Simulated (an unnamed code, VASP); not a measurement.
**Si17B22O67 (amorphous 61SiO2-39B2O3 (mol %)) in two plane-wave programs**

Aim: how closely do two programs agree when they are given the same cell, functional and k mesh? Of the first pair: The structure shown is the start of the unnamed-code relaxation below; VASP solves that cell, so the two are compared at the walk's first step.

Program: the unnamed code. Level of theory: plane waves, with VASP 6.6.1 beside it; PBE. Results are calculated unless marked as measured.

**1. The starting structure**

The cell holds 106 atoms: 17 Si, 22 B and 67 O. Its edges and angles: a = 11.360 Å, b = 11.360 Å, c = 11.360 Å, α = 90.0°, β = 90.0°, γ = 90.0°. As first built, before any earlier steps moved the atoms or strained the cell (in the runner's words): 106 atoms (17 Si, 22 B, 67 O) placed at random at 2.02 g/cm^3, melted at 4000 K for 10 ps at fixed volume with the Buckingham and Coulomb pair potential of Guillot and Sator (Geochim. Cosmochim. Acta 71, 1249 (2007)) with the boron terms of Wang et al. (J. Non-Cryst. Solids 498, 294 (2018)). Quenched from 4000 K to 300 K at 100 K/ps and fixed volume, held 5 ps, then minimised at fixed cell.

**2. The unnamed code: relaxation, PBE**

The unnamed code runs on its default PAW (the set named soft_2) files.

The two programs are compared at the cell with which this relaxation starts, whose forces are those of its first step.

input.yaml

```yaml
crystal:
  lattice:
    - [11.3595, 0.0, 0.0]
    - [0.0, 11.3595, 0.0]
    - [0.0, 0.0, 11.3595]
  atoms:
    - { symbol: Si, position: [7.0e-05, 0.92744, 0.27802] }
    - { symbol: Si, position: [0.05039, 0.66251, 0.32023] }
    - { symbol: Si, position: [0.96286, 0.47586, 0.51515] }
    - { symbol: Si, position: [0.28043, 0.39277, 0.73118] }
    - { symbol: Si, position: [0.70598, 0.24213, 0.49013] }
    - { symbol: Si, position: [0.55626, 0.31955, 0.7116] }
    - { symbol: Si, position: [0.4745, 0.93055, 0.64746] }
    - { symbol: Si, position: [0.54171, 0.83708, 0.26625] }
    - { symbol: Si, position: [0.36011, 0.43708, 0.18329] }
    - { symbol: Si, position: [0.20572, 0.32854, 0.99916] }
    - { symbol: Si, position: [0.40532, 0.00571, 0.41023] }
    - { symbol: Si, position: [0.59434, 0.58813, 0.75454] }
    - { symbol: Si, position: [0.12416, 0.59193, 0.69948] }
    - { symbol: Si, position: [0.07159, 0.92105, 0.00818] }
    - { symbol: Si, position: [0.78732, 0.17616, 0.11353] }
    - { symbol: Si, position: [0.73781, 0.02068, 0.31452] }
    - { symbol: Si, position: [0.49793, 0.92309, 0.99704] }
    - { symbol: B, position: [0.45786, 0.22604, 0.27627] }
    - { symbol: B, position: [0.91307, 0.92239, 0.80627] }
    - { symbol: B, position: [0.68861, 0.64724, 0.29805] }
    - { symbol: B, position: [0.72199, 0.21697, 0.86312] }
    - { symbol: B, position: [0.67803, 0.34131, 0.26814] }
    - { symbol: B, position: [0.4462, 0.68543, 0.56524] }
    - { symbol: B, position: [0.73732, 0.47444, 0.45164] }
    - { symbol: B, position: [0.2862, 0.08063, 0.01] }
    - { symbol: B, position: [0.30826, 0.61007, 0.37406] }
    - { symbol: B, position: [0.16843, 0.68912, 0.92121] }
    - { symbol: B, position: [0.88384, 0.22, 0.68149] }
    - { symbol: B, position: [0.73916, 0.61461, 0.95359] }
    - { symbol: B, position: [0.4072, 0.69311, 0.90022] }
[... 70 atom lines left out ...]
    - { symbol: O, position: [0.03153, 0.50338, 0.63674] }
    - { symbol: O, position: [0.721, 0.06745, 0.17876] }
    - { symbol: O, position: [0.27052, 0.02507, 0.4569] }
    - { symbol: O, position: [0.0733, 0.29443, 0.04349] }
    - { symbol: O, position: [0.97533, 0.86706, 0.71496] }
    - { symbol: O, position: [0.87706, 0.98633, 0.32187] }
kpoints:
  mp_grid: { grid: [1, 1, 1] }
hamiltonian:
  xc: pbe
scf:
  occupations: { method: fermi_dirac, width: 0.025 }
output:
  forces: true
relax:
  f_tol: 0.04
  max_steps: 250
  cell: {}
```

Run with:

```bash
dft run input.yaml --threads 4 --pin off --max-ram 8192MiB --backend cpu --events-out ev --progress --plain --runs-dir out
```

Numbers of over 12 decimals in the logs are rounded to 6 here.

The log of the run:

```text
Engine: dft, aarch64-unknown-linux-gnu
Pseudopotentials: kind: paw
Pseudopotential: Si, paw, valence charge 4, recommended cutoff 420 eV (normal), Si.paw
Pseudopotential: B, paw, valence charge 3, recommended cutoff 420 eV (normal), B.paw
Pseudopotential: O, paw, valence charge 6, recommended cutoff 420 eV (normal), O.paw
Functional definition: PBE
  parameter kappa = 0.804
  parameter beta = 0.066725
  exchange = pbe_x(kappa = kappa, mu = beta*pi^2/3)
  correlation = pbe_c(beta = beta)
Crystal: 106 atoms, lattice volume = 1465.810 Å³
Basis set: ecut = 420 eV, 28545 PW (Γ), exchange–correlation on 160×160×160 points (8 copies of the dense FFT grid, shifted against one another)
Bands: 374, of which v1, the nominal top of the filled ones, is band 268 counted from 1 (267 counted from 0)
Symmetry: 1 space group operations
Space group: P1 (ITA 1), of the structure as read, at distance tolerance 1.1e-4 Å
k-points: 1
Non-local potential: Si, projectors of the file, l = 0: 2, l = 1: 2, l = 2: 2
Non-local potential: B, projectors of the file, l = 0: 2, l = 1: 2, l = 2: 1
Non-local potential: O, projectors of the file, l = 0: 2, l = 1: 2, l = 2: 1
PAW form: soft (Blöchl's): semilocal exchange-correlation on the pseudo side does not see the compensation charge
PAW one-centre angular grid: Si, 110 points (default); XC on 64 Gauss nodes
PAW one-centre angular grid: B, 110 points (default); XC on 64 Gauss nodes
PAW one-centre angular grid: O, 110 points (default); XC on 64 Gauss nodes
Initial density: superposition of atomic densities (neutral atoms: chi_scale 0, normalization atom), corrected by the library's trained network
Initial wavefunctions: pseudopotential atomic-orbital guess
Functional: x = pbe(κ = 0.804, μ = 0.219515), c = pbe(β = 0.066725)
SCF iter   1: F=—  HF=-52350.837911 eV  |F-HF|=—  |Δ(HF+E_count)|=         —  Δρ=3.11e-3  dr2=1.57e-1  ethr=1.77e-3  ⟨swp⟩=7.0  Hψ=1862  notcnv=0  defer=58
preconditioner: auto → Resta (q_TF=auto, 2.307 Å⁻¹)  ε∞=2.9  [insulator: Δε(μ)=4.078 eV  Ē_g=16.223 eV  σ=0.025 eV  W_gap=1.00  n_scr=304 (ndim 8)  ℏωp=22.5 eV  f_vac=0.238  D(μ)=0.00/eV (n_scr^D=0)  ε∞_Penn≈2.9]
SCF iter   2: F=—  HF=-52350.814203 eV  |F-HF|=—  |Δ(HF+E_count)|=   2.37e-2  Δρ=1.44e-3  dr2=2.91e-2  ethr=2.93e-5  ⟨swp⟩=3.0  Hψ=637  notcnv=0  defer=102
SCF iter   3: F=—  HF=-52350.815778 eV  |F-HF|=—  |Δ(HF+E_count)|=   1.58e-3  Δρ=5.69e-4  dr2=6.96e-3  ethr=5.42e-6  ⟨swp⟩=2.0  Hψ=477  notcnv=0  defer=102
SCF iter   4: F=—  HF=-52350.815502 eV  |F-HF|=—  |Δ(HF+E_count)|=   2.76e-4  Δρ=1.69e-4  dr2=6.27e-4  ethr=1.30e-6  ⟨swp⟩=2.0  Hψ=477  notcnv=0  defer=102
SCF iter   5: F=—  HF=-52350.815422 eV  |F-HF|=—  |Δ(HF+E_count)|=   8.07e-5  Δρ=1.18e-4  dr2=1.64e-4  ethr=1.17e-7  ⟨swp⟩=2.0  Hψ=540  notcnv=0  defer=102
SCF iter   6: F=—  HF=-52350.815365 eV  |F-HF|=—  |Δ(HF+E_count)|=   5.70e-5  Δρ=2.92e-5  dr2=1.34e-5  ethr=3.07e-8  ⟨swp⟩=2.0  Hψ=540  notcnv=0  defer=102
SCF iter   7: F=—  HF=-52350.813666 eV  |F-HF|=—  |Δ(HF+E_count)|=   1.70e-3  Δρ=1.00e-5  dr2=1.47e-6  ethr=2.49e-9  ⟨swp⟩=2.0  Hψ=641  notcnv=0  defer=102
SCF iter   8: F=—  HF=-52350.813666 eV  |F-HF|=—  |Δ(HF+E_count)|=   4.30e-7  Δρ=5.41e-6  dr2=3.59e-7  ethr=2.74e-10  ⟨swp⟩=2.0  Hψ=539  notcnv=0  defer=102
SCF iter   9: F=-52350.813666 eV  HF=-52350.813666 eV  |F-HF|=1.88e-8  |Δ(HF+E_count)|=   1.18e-7  Δρ=1.15e-6  dr2=2.57e-8  ethr=1.87e-11  ⟨swp⟩=4.0  Hψ=1115  notcnv=0
SCF 1 converged in 9 iterations: F = -52350.813666 eV  dr2 = 2.57e-8
  greatest PAW one-centre occupation: 0.863 electrons in one spin orbital (limit 2), on the O atom at site 77 (counted from 0), in its partial waves of l = 0
relax step   1: F+E_penalty+E_count = -52350.81366569 eV  Δ(F+E_penalty+E_count) = +0.000e0 eV  max|allowed force component| = 3.477e0 eV/Å  Δτ_max = 0.0000 Å  P = -5.407 GPa  Ω = 1465.810 Å³  (9 SCF iters, dr2 threshold 1.00e-7 eV, accepted)
Crystal: 106 atoms, lattice volume = 1455.515 Å³
Basis set: ecut = 420 eV, 28445 PW (Γ), exchange–correlation on 160×160×160 points (8 copies of the dense FFT grid, shifted against one another)
Initial density: handed on by an earlier stage of this run
Initial wavefunctions: those handed on with the density
iter 1 solved again at ethr=2.41e-4 eV; its pass at ethr=3.10e-3 eV (dr2=1.29e0 eV) is discarded
SCF iter   1: F=—  HF=-52354.082959 eV  |F-HF|=—  |Δ(HF+E_count)|=         —  Δρ=1.31e-2  dr2=1.31e0  ethr=2.41e-4  ⟨swp⟩=5.0  Hψ=1879  notcnv=0
preconditioner: auto → Resta (q_TF=auto, 2.310 Å⁻¹)  ε∞=2.9  [insulator: Δε(μ)=4.552 eV  Ē_g=16.467 eV  σ=0.025 eV  W_gap=1.00  n_scr=300 (ndim 8)  ℏωp=22.5 eV  f_vac=0.240  D(μ)=0.00/eV (n_scr^D=0)  ε∞_Penn≈2.9]
SCF iter   2: F=—  HF=-52353.916707 eV  |F-HF|=—  |Δ(HF+E_count)|=   1.66e-1  Δρ=6.72e-3  dr2=3.21e-1  ethr=2.41e-4  ⟨swp⟩=4.0  Hψ=784  notcnv=0
[...]
- [-0.561426, -0.350296, 10.989970]
  atoms:
    - { symbol: Si, position: [0.016706, 0.935612, 0.323372] }
    - { symbol: Si, position: [0.066991, 0.685228, 0.345025] }
    - { symbol: Si, position: [0.973942, 0.506156, 0.511571] }
    - { symbol: Si, position: [0.271863, 0.359896, 0.753912] }
    - { symbol: Si, position: [0.712509, 0.266240, 0.498648] }
    - { symbol: Si, position: [0.556381, 0.326214, 0.708137] }
    - { symbol: Si, position: [0.471861, 0.935478, 0.601203] }
    - { symbol: Si, position: [0.558642, 0.867429, 0.256159] }
    - { symbol: Si, position: [0.376022, 0.436284, 0.232407] }
    - { symbol: Si, position: [0.223587, 0.293487, 1.023281] }
    - { symbol: Si, position: [0.414217, 0.052940, 0.360284] }
    - { symbol: Si, position: [0.569127, 0.583916, 0.779611] }
    - { symbol: Si, position: [0.121934, 0.585146, 0.740995] }
    - { symbol: Si, position: [0.072421, 0.905445, 0.041034] }
    - { symbol: Si, position: [0.797090, 0.170922, 0.091454] }
    - { symbol: Si, position: [0.755046, 0.046658, 0.319214] }
    - { symbol: Si, position: [0.491938, 0.892743, 0.974918] }
    - { symbol: B, position: [0.493835, 0.232932, 0.236694] }
    - { symbol: B, position: [0.905645, 0.884148, 0.829920] }
    - { symbol: B, position: [0.678113, 0.658866, 0.300057] }
    - { symbol: B, position: [0.740752, 0.189101, 0.843393] }
    - { symbol: B, position: [0.611943, 0.316404, 0.087936] }
    - { symbol: B, position: [0.473081, 0.703765, 0.563833] }
    - { symbol: B, position: [0.731186, 0.482340, 0.413682] }
    - { symbol: B, position: [0.282775, 0.048851, 0.016785] }
    - { symbol: B, position: [0.310225, 0.613387, 0.397381] }
    - { symbol: B, position: [0.165821, 0.682079, 0.961109] }
    - { symbol: B, position: [0.896104, 0.203761, 0.679881] }
    - { symbol: B, position: [0.708755, 0.615321, 1.002051] }
    - { symbol: B, position: [0.388081, 0.677960, 0.912563] }
    - { symbol: B, position: [0.661993, 0.925023, 0.796776] }
    - { symbol: B, position: [0.233646, -0.024175, 0.676146] }
    - { symbol: B, position: [0.869510, 0.650822, 0.178234] }
    - { symbol: B, position: [0.051250, 0.305062, 0.365746] }
    - { symbol: B, position: [0.543737, 0.512390, 0.089102] }
    - { symbol: B, position: [0.166932, 0.107594, 0.378004] }
    - { symbol: B, position: [0.091421, 0.813244, 0.716146] }
    - { symbol: B, position: [0.020544, 0.270540, 0.134264] }
    - { symbol: B, position: [0.131959, 0.177957, 0.667382] }
    - { symbol: O, position: [0.397257, 0.631994, 0.494547] }
    - { symbol: O, position: [0.257040, 0.335992, 0.895265] }
    - { symbol: O, position: [0.736506, 0.300201, 0.112086] }
    - { symbol: O, position: [0.544573, 0.668075, 0.667336] }
    - { symbol: O, position: [0.290017, 0.656227, 0.972263] }
    - { symbol: O, position: [0.943225, 0.183168, 0.123537] }
    - { symbol: O, position: [0.455794, 0.524760, 0.168725] }
    - { symbol: O, position: [0.567903, 0.410274, 0.027644] }
    - { symbol: O, position: [0.555528, 0.861108, 0.108770] }
    - { symbol: O, position: [0.717832, 0.150177, 0.414109] }
    - { symbol: O, position: [0.591595, 0.274613, 0.574225] }
    - { symbol: O, position: [0.023873, 0.926124, 0.175739] }
    - { symbol: O, position: [0.784518, 0.901549, 0.789981] }
    - { symbol: O, position: [0.752124, 0.133553, 0.950774] }
    - { symbol: O, position: [0.614940, 0.600890, 0.075153] }
    - { symbol: O, position: [0.119194, 0.773518, 1.025502] }
    - { symbol: O, position: [0.658469, 0.554550, 0.341620] }
    - { symbol: O, position: [0.955703, 0.931276, 0.939961] }
    - { symbol: O, position: [0.311149, 0.507614, 0.339465] }
    - { symbol: O, position: [0.238541, 0.493295, 0.729428] }
    - { symbol: O, position: [0.826361, 0.522779, 0.490094] }
    - { symbol: O, position: [0.017426, 0.813396, 0.379669] }
    - { symbol: O, position: [0.086896, 0.197595, 0.399580] }
    - { symbol: O, position: [0.012575, 0.157978, 0.673296] }
[...]
- { symbol: O, position: [0.495587, 0.130300, 0.285939] }
    - { symbol: O, position: [0.137289, 0.915680, 0.699843] }
    - { symbol: O, position: [0.00745242, 0.528624, 0.658568] }
    - { symbol: O, position: [0.748896, 0.082481, 0.178403] }
    - { symbol: O, position: [0.281652, 0.123377, 0.347788] }
    - { symbol: O, position: [0.075767, 0.294996, 0.033379] }
    - { symbol: O, position: [0.976644, 0.815226, 0.755544] }
    - { symbol: O, position: [0.895197, 1.006259, 0.362004] }
```

The job ended after 15 min (4 threads of Arm Neoverse V1, shared host; peak memory 1.8 GiB).

The column dr2 measures how far the density is from self-consistency, as an energy; F and HF (Harris–Foulkes) agree once it is small.

**3. VASP: single point, PBE, start cell, pair 1**

The same cell, functional, mesh and smearing now go to VASP, with its own data sets.

Lines of VASP's logs that name or quote its potential files are left out.

INCAR

```
SYSTEM = Si17B22O67
PREC = Accurate
ENCUT = 520
EDIFF = 1E-06
NELM = 120
ISMEAR = -1
SIGMA = 0.025
LREAL = Auto
ALGO = Normal
GGA = PE
NBANDS = 344
LORBIT = 11
LWAVE = .FALSE.
LCHARG = .FALSE.
ISIF = 2
LASPH = .TRUE.
GGA_COMPAT = .FALSE.
EFERMI = MIDGAP
NCORE = 2
```

POSCAR

```
Si17B22O67
1.0
   11.3595000000      0.0000000000      0.0000000000
    0.0000000000     11.3595000000      0.0000000000
    0.0000000000      0.0000000000     11.3595000000
Si B O
17 22 67
Direct
    0.0000704256      0.9274439896      0.2780228003
    0.0503895418      0.6625115542      0.3202341652
    0.9628592808      0.4758572120      0.5151459131
    0.2804260751      0.3927725692      0.7311765483
    0.7059817774      0.2421321361      0.4901272063
    0.5562568775      0.3195475153      0.7115982218
    0.4745015186      0.9305515208      0.6474580747
    0.5417139839      0.8370790968      0.2662529161
    0.3601126810      0.4370790968      0.1832915181
    0.2057220828      0.3285355870      0.9991636956
    0.4053171354      0.0057132796      0.4102293235
    0.5943395396      0.5881332805      0.7545402527
    0.1241603944      0.5919274616      0.6994762093
    0.0715876579      0.9210528632      0.0081781769
    0.7873233857      0.1761609226      0.1135261235
    0.7378141644      0.0206787271      0.3145208856
    0.4979268454      0.9230864035      0.9970421233
    0.4578634623      0.2260398785      0.2762709626
    0.9130683569      0.9223909503      0.8062678815
    0.6886130552      0.6472379946      0.2980500902
    0.7219860029      0.2169725780      0.8631189753
    0.6780316035      0.3413090365      0.2681368018
    0.4461992165      0.6854262952      0.5652361460
    0.7373211849      0.4744398961      0.4516395968
    0.2862009772      0.0806285488      0.0100004402
    0.3082618073      0.6100708658      0.3740569567
    0.1684317091      0.6891236410      0.9212113209
    0.8838417184      0.2200008803      0.6814912628
    0.7391610546      0.6146133192      0.9535895066
    0.4072010212      0.6931114926      0.9002156785
[... 70 atom lines left out ...]
    0.0315330780      0.5033760289      0.6367357718
    0.7210000440      0.0674501519      0.1787578679
    0.2705224702      0.0250715260      0.4569039130
    0.0733042828      0.2944319732      0.0434878296
    0.9753334214      0.8670628109      0.7149610458
    0.8770632510      0.9863286236      0.3218715612
```

KPOINTS

```
Automatic mesh
0
Gamma
1 1 1
0 0 0
```

Potentials, in the order of the species: Si, B and O (PBE family, release 64).

Run with:

```bash
mpirun -np 8 vasp_gam
```

The log of the run:

```text
[banner, memory and clock lines left out]
running    8 mpi-ranks, on    1 nodes
[...]
LDA part: xc-table for (Slater+PW92), standard interpolation
 POSCAR, INCAR and KPOINTS ok, starting setup
[...]
entering main loop
       N       E                     dE             d eps       ncg     rms          rms(c)
DAV:   1     0.488122591900E+04    0.48812E+04   -0.31841E+05   712   0.152E+03
DAV:   2    -0.477252509662E+03   -0.53585E+04   -0.51593E+04   840   0.376E+02
DAV:   3    -0.919580363944E+03   -0.44233E+03   -0.43867E+03   816   0.114E+02
DAV:   4    -0.928788638158E+03   -0.92083E+01   -0.91674E+01   816   0.177E+01
[...]
DAV:  18    -0.832801170346E+03    0.30419E-06   -0.10408E-05   800   0.701E-03    0.510E-03
DAV:  19    -0.832801169300E+03    0.10460E-05   -0.25310E-06   600   0.618E-03    0.224E-03
DAV:  20    -0.832801169090E+03    0.20990E-06   -0.13306E-06   544   0.339E-03
   1 F= -.83280117E+03 E0= -.83280117E+03  d E =0.000000E+00
```

Hardware: 8 MPI ranks of Intel Xeon Platinum 8375C at 2.90GHz (Ice Lake), shared host.

From OUTCAR (step 3):

```text
  FREE ENERGIE OF THE ION-ELECTRON SYSTEM (eV)
  ---------------------------------------------------
  free  energy   TOTEN  =      -832.8011690905 eV

  energy  without entropy=     -832.8011690905  energy(sigma->0) =     -832.80116909
```

The run ends at a pressure of -5.33 GPa, with forces up to 3.9 eV/Å.

[end of part 1 of 2]

[Lines on the potential files, build, host, timing and source positions are cut from VASP's logs without a mark.]

[Logs are printed without paths, hosts, clocks, repeated set-up lines and the standing remarks that a program may print on its own settings, such as how far it seeks lower states.]

[Hosts, paths, dates, database ids (printed as entryN), source tags and the programs' standing remarks are cut or masked in the printed files.]

[VASP runs that did not converge can be left out without a line of their own.]
